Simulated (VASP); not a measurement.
Set up this calculation in VASP 6.6.1, as the native input.

| Property | Result |
| --- | --- |
| Task | single point |
| Functional | PBE |
| Potentials or basis | VASP PAW PBE potentials, release 64 (Ir, Pt) |
| Cutoff | 520 eV |
| k mesh | 12 × 12 × 12 |
| Occupations | gaussian, width 0.15 eV |
| Spin | no spin polarisation |
| Dipole correction | no |
| Further INCAR settings | ALGO = Fast; EDIFF = 1e-06; NBANDS = 28 |

The structure of IrPt3 lies in POSCAR:

```
IrPt3
1.0
    3.7474310198      0.0000000000      0.0000000000
    0.0000000000      3.7474310198      0.0000000000
    0.0000000000      0.0000000000      4.1418974430
Ir Pt
1 3
Direct
    0.0000000000      0.0000000000      0.0000000000
    0.0000000000      0.5000000000      0.5000000000
    0.5000000000      0.0000000000      0.5000000000
    0.5000000000      0.5000000000      0.0000000000
```

The cell comes from a database or a generator and needn't be the stable form of this composition.

The cell isn't the ideal one: strain -0.050 along x and y, +0.050 along z, atoms carried along.

These files were run (other wordings do the same):

INCAR

```
SYSTEM = IrPt3
ALGO = Fast
EDIFF = 1E-6
ENCUT = 520
GGA = PE
ISIF = 2
ISMEAR = 0
LASPH = .TRUE.
LCHARG = .TRUE.
LELF = .TRUE.
LREAL = .FALSE.
LVHAR = .TRUE.
LWAVE = .FALSE.
NBANDS = 28
NELM = 100
PREC = Accurate
SIGMA = 0.15
```

KPOINTS

```
k-points
0
G
  12 12 12
  0 0 0
```

Potentials or basis: VASP PAW PBE potentials, release 64 (Ir, Pt).

Command:

```sh
$ cat potpaw_PBE.64/Ir/POTCAR potpaw_PBE.64/Pt/POTCAR > POTCAR
$ mpirun -np 1 vasp_std > vasp.out
```

Results of the run:

```json
{
 "Pressure": "18.4 GPa",
 "Band gap on the k mesh": "none (metal or under the smearing width)"
}
```

Caveat: so large a pressure means that the cell lies far from this level's equilibrium, or that cutoff or potentials fall short.

Wall time 2.6 min on 1 thread of AMD EPYC 9R45 96-Core Processor (Zen 5), on a shared host, peak memory 0.35 GiB.
